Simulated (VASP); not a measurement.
# YbC2 (I4/mmm) in VASP: notebook

One crystal, YbC2, is run at these levels: LDA; tasks: band structure.

Everything below comes from runs of VASP 6.6.1. Logs are shortened: lines on timing, memory, paths and dates and some standing lists are left out, and cuts for length are marked.

## 1. The crystal as given

It takes space group I4/mmm (No. 139, tetragonal). Conventional cell: a = 3.816 Å, b = 3.816 Å, c = 6.428 Å, α = 90.00°, β = 90.00°, γ = 90.00°. Yb (site symmetry 4/mmm) is surrounded by 10 C at 2.58 to 2.77 Å. Around C (site symmetry 4mm) lie 1 C at 1.26 Å.

The cell comes from a database or a generator and needn't be the stable form of this composition.

## 2. Band structure, LDA, collinear spin, ferromagnetic start

INCAR reads:

```
SYSTEM = YbC2
ALGO     = Normal         ! electronic algorithm
EDIFF    = 1E-6           ! SCF threshold, eV
ENCUT    = 520            ! plane-wave cutoff, eV
GGA      = CA             ! functional
ISIF     = 2              ! what is computed and relaxed
ISMEAR   = -1             ! smearing method
ISPIN    = 2              ! spin polarisation
LASPH    = .TRUE.         ! aspherical terms in the spheres
LCHARG   = .FALSE.        ! write CHGCAR
LMAXMIX  = 6              ! l up to which the mixer works
LORBIT   = 11             ! projections on sites
LREAL    = .FALSE.        ! projectors in reciprocal space
LWAVE    = .FALSE.        ! write WAVECAR
MAGMOM   = 1 0 0          ! initial moments
NELM     = 150            ! most SCF steps
PREC     = Accurate       ! precision mode
SIGMA    = 0.05           ! smearing width, eV
```

KPOINTS reads:

```
k-points
0
G
  7 7 7
  0 0 0
```

POSCAR reads:

```
YbC2
1.0
   -1.9079230000      1.9079230000      3.2137900000
    1.9079230000     -1.9079230000      3.2137900000
    1.9079230000      1.9079230000     -3.2137900000
Yb C
1 2
Direct
    0.0000000000      0.0000000000      0.0000000000
    0.4019170000      0.4019170000      0.0000000000
    0.5980830000      0.5980830000      0.0000000000
```

KPOINTS_OPT reads:

```
path GXYSGZS1NPY1Z,XP
10
line-mode
reciprocal
 0.0000000000  0.0000000000  0.0000000000  G
 0.5000000000 -0.5000000000  0.0000000000  X

 0.5000000000 -0.5000000000  0.0000000000  X
 0.5000000000 -0.5000000000  0.1762206103  Y

 0.5000000000 -0.5000000000  0.1762206103  Y
 0.3381103052 -0.3381103052  0.3381103052  S

 0.3381103052 -0.3381103052  0.3381103052  S
 0.0000000000  0.0000000000  0.0000000000  G

 0.0000000000  0.0000000000  0.0000000000  G
 0.5000000000  0.5000000000 -0.5000000000  Z

 0.5000000000  0.5000000000 -0.5000000000  Z
 0.6618896948  0.3381103052 -0.3381103052  S1

 0.6618896948  0.3381103052 -0.3381103052  S1
 0.5000000000  0.0000000000  0.0000000000  N

 0.5000000000  0.0000000000  0.0000000000  N
 0.7500000000 -0.2500000000 -0.2500000000  P

 0.7500000000 -0.2500000000 -0.2500000000  P
 0.8237793897  0.1762206103 -0.5000000000  Y1

 0.8237793897  0.1762206103 -0.5000000000  Y1
 0.5000000000  0.5000000000 -0.5000000000  Z

 0.5000000000 -0.5000000000  0.0000000000  X
 0.7500000000 -0.2500000000 -0.2500000000  P
```

Potentials or basis: VASP PAW PBE potentials, release 64 (Yb, C).

Command:

```sh
$ cat potpaw_PBE.64/Yb/POTCAR potpaw_PBE.64/C/POTCAR > POTCAR
$ mpirun -np 1 vasp_std > vasp.out
```

OUTCAR:

```text
SYSTEM = YbC2
   EDIFF = 1E-6
   ENCUT = 520
   GGA = CA
   ISIF = 2
   ISMEAR = -1
   ISPIN = 2
   LASPH = .TRUE.
   LORBIT = 11
   LREAL = .FALSE.
   NELM = 150
   PREC = Accurate

 ion  position               nearest neighbor table
   1  0.000  0.000  0.000-   2 2.58   3 2.58   3 2.77   2 2.77   3 2.77   3 2.77   3 2.77   2 2.77
                             2 2.77   2 2.77
   2  0.402  0.402  0.000-   3 1.26   1 2.58   1 2.77   1 2.77   1 2.77   1 2.77
   3  0.598  0.598  0.000-   2 1.26   1 2.58   1 2.77   1 2.77   1 2.77   1 2.77

  LATTYP: Found a body centered tetragonal cell.
 ALAT       =     3.8158460000
 C/A-ratio  =     1.6844442884

  Lattice vectors:

 A1 = (  -1.9079230000,   1.9079230000,   3.2137900000)
 A2 = (   1.9079230000,  -1.9079230000,   3.2137900000)
 A3 = (   1.9079230000,   1.9079230000,  -3.2137900000)

Analysis of symmetry for initial positions (statically):
=====================================================================
 Subroutine PRICEL returns:
 Original cell was already a primitive cell.

 Routine SETGRP: Setting up the symmetry group for a
 body centered tetragonal supercell.

 Subroutine GETGRP returns: Found 16 space group operations
 (whereof 16 operations were pure point group operations)
 out of a pool of 16 trial point group operations.

The static configuration has the point symmetry D_4h.

Analysis of symmetry for dynamics (positions and initial velocities):
=====================================================================
 Subroutine PRICEL returns:
 Original cell was already a primitive cell.

 Routine SETGRP: Setting up the symmetry group for a
 body centered tetragonal supercell.

 Subroutine GETGRP returns: Found 16 space group operations
 (whereof 16 operations were pure point group operations)
 out of a pool of 16 trial point group operations.

The dynamic configuration has the point symmetry D_4h.

Analysis of structural, dynamic, and magnetic symmetry:
=====================================================================
 Subroutine PRICEL returns:
 Original cell was already a primitive cell.

 Routine SETGRP: Setting up the symmetry group for a
 body centered tetragonal supercell.

 Subroutine GETGRP returns: Found 16 space group operations
 (whereof 16 operations were pure point group operations)
 out of a pool of 16 trial point group operations.

The overall configuration has the point symmetry D_4h.

 Subroutine INISYM returns: Found 16 space group operations
 (whereof 16 operations are pure point group operations),
 and found     1 'primitive' translations

----------------------------------------------------------------------------------------

                                     Primitive cell

  volume of cell :      46.7950

  direct lattice vectors                    reciprocal lattice vectors
    -1.907923000  1.907923000  3.213790000     0.000000000  0.262065083  0.155579549
     1.907923000 -1.907923000  3.213790000     0.262065083  0.000000000  0.155579549
     1.907923000  1.907923000 -3.213790000     0.262065083  0.262065083  0.000000000

  length of vectors
     4.196282463  4.196282463  4.196282463     0.304767295  0.304767295  0.370615995

  position of ions in fractional coordinates (direct lattice)
     0.000000000  0.000000000  0.000000000
     0.401917000  0.401917000  0.000000000
     0.598083000  0.598083000  0.000000000

  ion indices of the primitive-cell ions
   primitive index   ion index
                 1           1
                 2           2
                 3           3

----------------------------------------------------------------------------------------

 KPOINTS: k-points

Automatic generation of k-mesh.
 Grid dimensions read from file:
 generate k-points for:    7    7    7

 Generating k-lattice:

  Cartesian coordinates                     Fractional coordinates (reciprocal lattice)
     0.000000000  0.037437869  0.022225650     0.142857143  0.000000000  0.000000000
     0.037437869  0.000000000  0.022225650     0.000000000  0.142857143  0.000000000
     0.037437869  0.037437869  0.000000000     0.000000000  0.000000000  0.142857143

  Length of vectors
     0.043538185  0.043538185  0.052945142

  Shift w.r.t. Gamma in fractional coordinates (k-lattice)
     0.000000000  0.000000000  0.000000000

 Subroutine IBZKPT returns following result:
 ===========================================

 Found     40 irreducible k-points:

 Following reciprocal coordinates:
            Coordinates               Weight
  0.000000  0.000000  0.000000      1.000000
  0.142857  0.000000  0.000000      8.000000
  0.285714  0.000000  0.000000      8.000000
  0.428571  0.000000  0.000000      8.000000
  0.142857  0.142857  0.000000      8.000000
  0.285714  0.142857 -0.000000     16.000000
[... 16 lines left out ...]
 -0.142857  0.285714  0.142857      8.000000
 -0.428571  0.428571  0.142857      8.000000
 [... further k-points ...]
   k-points           NKPTS =     40   k-points in BZ     NKDIM =     40   number of bands    NBANDS=     21
   number of dos      NEDOS =    301   number of ions     NIONS =      3
   total plane-waves  NPLWV =  32768
   dimension x,y,z NGX =    32 NGY =   32 NGZ =   32
   dimension x,y,z NGXF=    64 NGYF=   64 NGZF=   64
   ions per type =               1   2
   NGX,Y,Z   is equivalent  to a cutoff of  12.68, 12.68, 12.68 a.u.
   NGXF,Y,Z  is equivalent  to a cutoff of  25.36, 25.36, 25.36 a.u.
 SYSTEM =  YbC2
   PREC   = accura    normal or accurate (medium, high low for compatibility)
   ISTART =      0    job   : 0-new  1-cont  2-samecut
   ICHARG =      2    charge: 1-file 2-atom 10-const
   ISPIN  =      2    spin polarized calculation?
   LNONCOLLINEAR =      F non collinear calculations
   LSORBIT =      F    spin-orbit coupling
   LASPH  =      T    aspherical Exc in radial PAW
   ENCUT  =  520.0 eV  38.22 Ry    6.18 a.u.   7.80  7.80  7.80*2*pi/ulx,y,z
   NELM   =    150;   NELMIN=  2; NELMDL= -5     # of ELM steps
   EDIFF  = 0.1E-05   stopping-criterion for ELM
   LREAL  =      F    real-space projection
   EDIFFG = 0.1E-04   stopping-criterion for IOM
   NSW    =      0    number of steps for IOM
   IBRION =     -1    ionic relax: 0-MD 1-quasi-New 2-CG
   NFREE  =      0    steps in history (QN), initial steepest desc. (CG)
   ISIF   =      2    stress and relaxation
   ISYM   =      2    0-nonsym 1-usesym 2-fastsym
   POTIM  = 0.5000    time-step for ionic-motion
   TEBEG  =    0.0;   TEEND  =   0.0 temperature during run
   PSTRESS=    0.0 pullay stress
   NELECT =      32.0000    total number of electrons
   NUPDOWN=      -1.0000    fix difference up-down
   EMIN   =  10.00;   EMAX   =-10.00  energy-range for DOS
   EFERMI =   0.00;   METHOD = LEGACY
   ISMEAR =    -1;   SIGMA  =   0.05  broadening in eV -4-tet -1-fermi 0-gaus
   EFERMI_NEDOS =   21; number of points for ismear=-14 and -15
   IALGO  =     38    algorithm
   IMIX   =      4    mixing-type and parameters
     AMIX     =   0.40;   BMIX     =  1.00
     AMIX_MAG =   1.60;   BMIX_MAG =  1.00
  volume/ion in A,a.u.               =      15.60       105.26
  Fermi-wavevector in a.u.,A,eV,Ry     =   1.442309  2.725570 28.303607  2.080256
  Thomas-Fermi vector in A             =   2.560844
   LORBIT       =     11    0 simple, 1 ext, 2 COOP (PROOUT), +10 PAW based schemes
   GGA     = CA    functional components
   LHFCALC =     F    Hartree Fock is set to
   AEXX    =    0.0000 exact exchange contribution
   IVDW    =     0    specifies the selected vdW correction
   LEPSILON=     F    determine dielectric tensor
   LRPA    =     F    only Hartree local field effects (RPA)
 spin polarized calculation
  energy-cutoff  :      520.00
  volume of cell :       46.79
 maximum number of plane-waves:      1269
   NGX = 15   NGY = 15   NGZ = 15

 number of electron      32.0000007 magnetization       0.0058780

 number of electron      32.0000007 magnetization      -0.0447604

 Free energy of the ion-electron system (eV)
  ---------------------------------------------------
  ext. energy  EPLUGINS =         0.00000000
  ---------------------------------------------------
  free energy    TOTEN  =       -24.38054504 eV

  energy without entropy =      -24.34801962  energy(sigma->0) =      -24.36428233

 E-fermi :   2.3701     XC(G=0): -10.8822

 val. band max:        2.3376588346   @ k =   0.4286   0.4286   0.0000
 cond. band min:       2.4188861355   @ k =  -0.4286   0.2857   0.0000
 fundamental gap:      0.0812273009
 Fermi energy:         2.3700525936

 spin component 1

 k-point     1 :       0.0000    0.0000    0.0000
  band No.  band energies     occupation
      1     -48.6650      1.00000
      2     -21.1181      1.00000
      3     -21.1181      1.00000
      4     -20.9891      1.00000
      5     -12.4103      1.00000
      6      -2.5912      1.00000
[... 13 lines left out ...]
     20       5.5530      0.00000
     21       6.9678      0.00000
[... 529 lines left out ...]
 k-point    24 :      -0.4286    0.4286    0.1429
  band No.  band energies     occupation
      1     -48.6565      1.00000
      2     -21.2906      1.00000
      3     -21.2103      1.00000
      4     -21.0466      1.00000
      5     -11.9161      1.00000
      6      -2.8849      1.00000
[... 13 lines left out ...]
     20       8.1052      0.00000
     21       9.1166      0.00000

 [... further k-points ...]

 spin component 2

 k-point     1 :       0.0000    0.0000    0.0000
  band No.  band energies     occupation
      1     -48.6834      1.00000
      2     -21.1316      1.00000
      3     -21.1316      1.00000
      4     -21.0002      1.00000
      5     -12.4099      1.00000
      6      -2.5909      1.00000
[... 13 lines left out ...]
     20       5.5511      0.00000
     21       6.9639      0.00000
[... 529 lines left out ...]
 k-point    24 :      -0.4286    0.4286    0.1429
  band No.  band energies     occupation
      1     -48.6748      1.00000
      2     -21.3039      1.00000
      3     -21.2237      1.00000
      4     -21.0576      1.00000
      5     -11.9159      1.00000
      6      -2.8845      1.00000
[... 13 lines left out ...]
     20       8.1017      0.00000
     21       9.1146      0.00000

 [... further k-points ...]
[... 5 lines left out ...]
  --------------------------------------------------------------------------------------
  -------------------------------------------------------------------------------------
  Total       -2.9904933     -2.9904933     -3.0629518      0.0000000     -0.0000000      0.0000000
  in kB     -102.3892234   -102.3892234   -104.8700745      0.0000000     -0.0000000      0.0000000
  external PRESSURE =    -103.2161738 kB  Pullay stress =       0.0000000 kB

 VOLUME and BASIS-vectors are now :
 -----------------------------------------------------------------------------
  energy-cutoff  :      520.00
  volume of cell :       46.79
      direct lattice vectors                 reciprocal lattice vectors
    -1.907923000  1.907923000  3.213790000     0.000000000  0.262065083  0.155579549
     1.907923000 -1.907923000  3.213790000     0.262065083  0.000000000  0.155579549
     1.907923000  1.907923000 -3.213790000     0.262065083  0.262065083  0.000000000

 POSITION                                       TOTAL-FORCE (eV/Angst)
 -----------------------------------------------------------------------------------
      0.00000      0.00000      0.00000        -0.000000     -0.000000     -0.000000
      0.00000      0.00000      2.58335         0.000000      0.000000     -1.329172
      0.00000      0.00000      3.84423        -0.000000     -0.000000      1.329172
 -----------------------------------------------------------------------------------
    total drift:                                0.000000      0.000000      0.000000

  FREE ENERGIE OF THE ION-ELECTRON SYSTEM (eV)
  ---------------------------------------------------
  free  energy   TOTEN  =       -24.3805450430 eV

  energy  without entropy=      -24.3480196184  energy(sigma->0) =      -24.36428233

 total charge

# of ion       s       p       d       f       tot
--------------------------------------------------
    1        2.099   5.995   0.338  13.541  21.973
    2        0.907   1.592   0.000   0.000   2.499
    3        0.907   1.592   0.000   0.000   2.499
--------------------------------------------------
tot          3.912   9.180   0.338  13.541  26.971

 magnetization (x)

# of ion       s       p       d       f       tot
--------------------------------------------------
    1       -0.000   0.001   0.000  -0.046  -0.045
    2       -0.000   0.000   0.000   0.000   0.000
    3       -0.000   0.000   0.000   0.000   0.000
--------------------------------------------------
tot         -0.000   0.001   0.000  -0.046  -0.045
```

It took 2.4 min on 1 thread of Intel Xeon 6975P-C (Granite Rapids), shared host; peak memory 0.27 GiB.

Results:

- Free energy: -24.3805 eV
- Pressure: -10.3 GPa
- Largest force: 1.329 eV/Å
- Band gap along the path: none (metal or under the smearing width)
- Net moment: -0.04 μB per cell
- Site moments: Yb -0.04; C +0.00 μB
- Valence electrons inside the program's atomic spheres: Yb 21.97; C 2.50

Forces in eV/Å, atoms in the order of the input:
```
Yb   0.000  0.000  0.000
C    0.000  0.000 -1.329
C    0.000  0.000  1.329
```

Levels at the corners of the path, in eV from the Fermi level:
Spin up:
| point | band 13 | band 14 | band 15 | band 16 | band 17 | band 18 | band 19 | band 20 |
| --- | --- | --- | --- | --- | --- | --- | --- | --- |
| Γ | -0.23 | -0.10 | -0.05 | -0.05 | 1.00 | 1.00 | 2.03 | 3.18 |
| X | -0.25 | -0.25 | -0.24 | -0.19 | -0.16 | 3.81 | 5.60 | 5.88 |
| X | -0.25 | -0.25 | -0.24 | -0.19 | -0.16 | 3.81 | 5.60 | 5.87 |
| Y | -0.26 | -0.25 | -0.24 | -0.23 | 0.81 | 4.11 | 4.82 | 5.19 |
| Y | -0.26 | -0.25 | -0.24 | -0.23 | 0.81 | 4.11 | 4.82 | 5.19 |
| S | -0.28 | -0.27 | -0.25 | -0.18 | 3.08 | 3.61 | 4.46 | 5.63 |
| S | -0.28 | -0.27 | -0.25 | -0.18 | 3.08 | 3.61 | 4.46 | 5.63 |
| Γ | -0.23 | -0.10 | -0.05 | -0.05 | 1.00 | 1.00 | 2.03 | 3.18 |
| Γ | -0.23 | -0.10 | -0.05 | -0.05 | 1.00 | 1.00 | 2.03 | 3.18 |
| Z | -0.29 | -0.26 | -0.10 | -0.10 | 0.74 | 3.14 | 4.99 | 4.99 |
| Z | -0.29 | -0.26 | -0.10 | -0.10 | 0.74 | 3.14 | 4.99 | 4.99 |
| S1 | -0.28 | -0.27 | -0.25 | -0.18 | 3.08 | 3.61 | 4.46 | 5.64 |
| S1 | -0.28 | -0.27 | -0.25 | -0.18 | 3.08 | 3.61 | 4.46 | 5.63 |
| N | -0.26 | -0.25 | -0.21 | -0.21 | 3.05 | 4.08 | 4.63 | 5.04 |
| N | -0.26 | -0.25 | -0.21 | -0.21 | 3.05 | 4.08 | 4.63 | 5.04 |
| P | -0.25 | -0.24 | -0.23 | -0.18 | 1.12 | 1.12 | 5.79 | 6.05 |
| P | -0.25 | -0.24 | -0.23 | -0.18 | 1.12 | 1.12 | 5.79 | 6.05 |
| Y1 | -0.26 | -0.25 | -0.24 | -0.23 | 0.81 | 4.11 | 4.82 | 5.19 |
| Y1 | -0.26 | -0.25 | -0.24 | -0.23 | 0.81 | 4.11 | 4.82 | 5.19 |
| Z | -0.29 | -0.26 | -0.10 | -0.10 | 0.74 | 3.14 | 4.99 | 4.99 |
| X | -0.25 | -0.25 | -0.24 | -0.19 | -0.16 | 3.81 | 5.60 | 5.87 |
| P | -0.25 | -0.24 | -0.23 | -0.18 | 1.12 | 1.12 | 5.79 | 6.06 |
Spin down:
```tsv
point	band 14	band 15	band 16	band 17	band 18	band 19
Γ	-0.13	-0.08	-0.08	1.00	1.00	2.03
X	-0.29	-0.27	-0.22	-0.20	3.81	5.60
X	-0.29	-0.27	-0.22	-0.20	3.81	5.60
Y	-0.28	-0.28	-0.26	0.81	4.11	4.82
Y	-0.28	-0.28	-0.26	0.81	4.11	4.82
S	-0.31	-0.28	-0.22	3.08	3.61	4.46
S	-0.31	-0.28	-0.22	3.08	3.61	4.46
Γ	-0.13	-0.08	-0.08	1.00	1.00	2.03
Γ	-0.13	-0.08	-0.08	1.00	1.00	2.03
Z	-0.29	-0.13	-0.13	0.74	3.14	4.99
Z	-0.29	-0.13	-0.13	0.74	3.14	4.99
S1	-0.31	-0.28	-0.22	3.08	3.61	4.46
S1	-0.31	-0.28	-0.22	3.08	3.61	4.46
N	-0.28	-0.25	-0.24	3.05	4.08	4.63
N	-0.28	-0.25	-0.24	3.05	4.08	4.63
P	-0.27	-0.26	-0.22	1.11	1.11	5.78
P	-0.27	-0.26	-0.22	1.11	1.11	5.78
Y1	-0.28	-0.28	-0.26	0.81	4.11	4.82
Y1	-0.28	-0.28	-0.26	0.81	4.11	4.82
Z	-0.29	-0.13	-0.13	0.74	3.14	4.99
X	-0.29	-0.27	-0.22	-0.20	3.81	5.60
P	-0.27	-0.26	-0.22	1.11	1.11	5.78
```

Caveat: the PAW data sets were made with another functional, which shifts forces and pressure a little; spin-orbit coupling is left out, which moves the levels of the heavy elements; without U or exact exchange the f levels are misplaced, which can shift volumes.

[end of part 1 of 2]
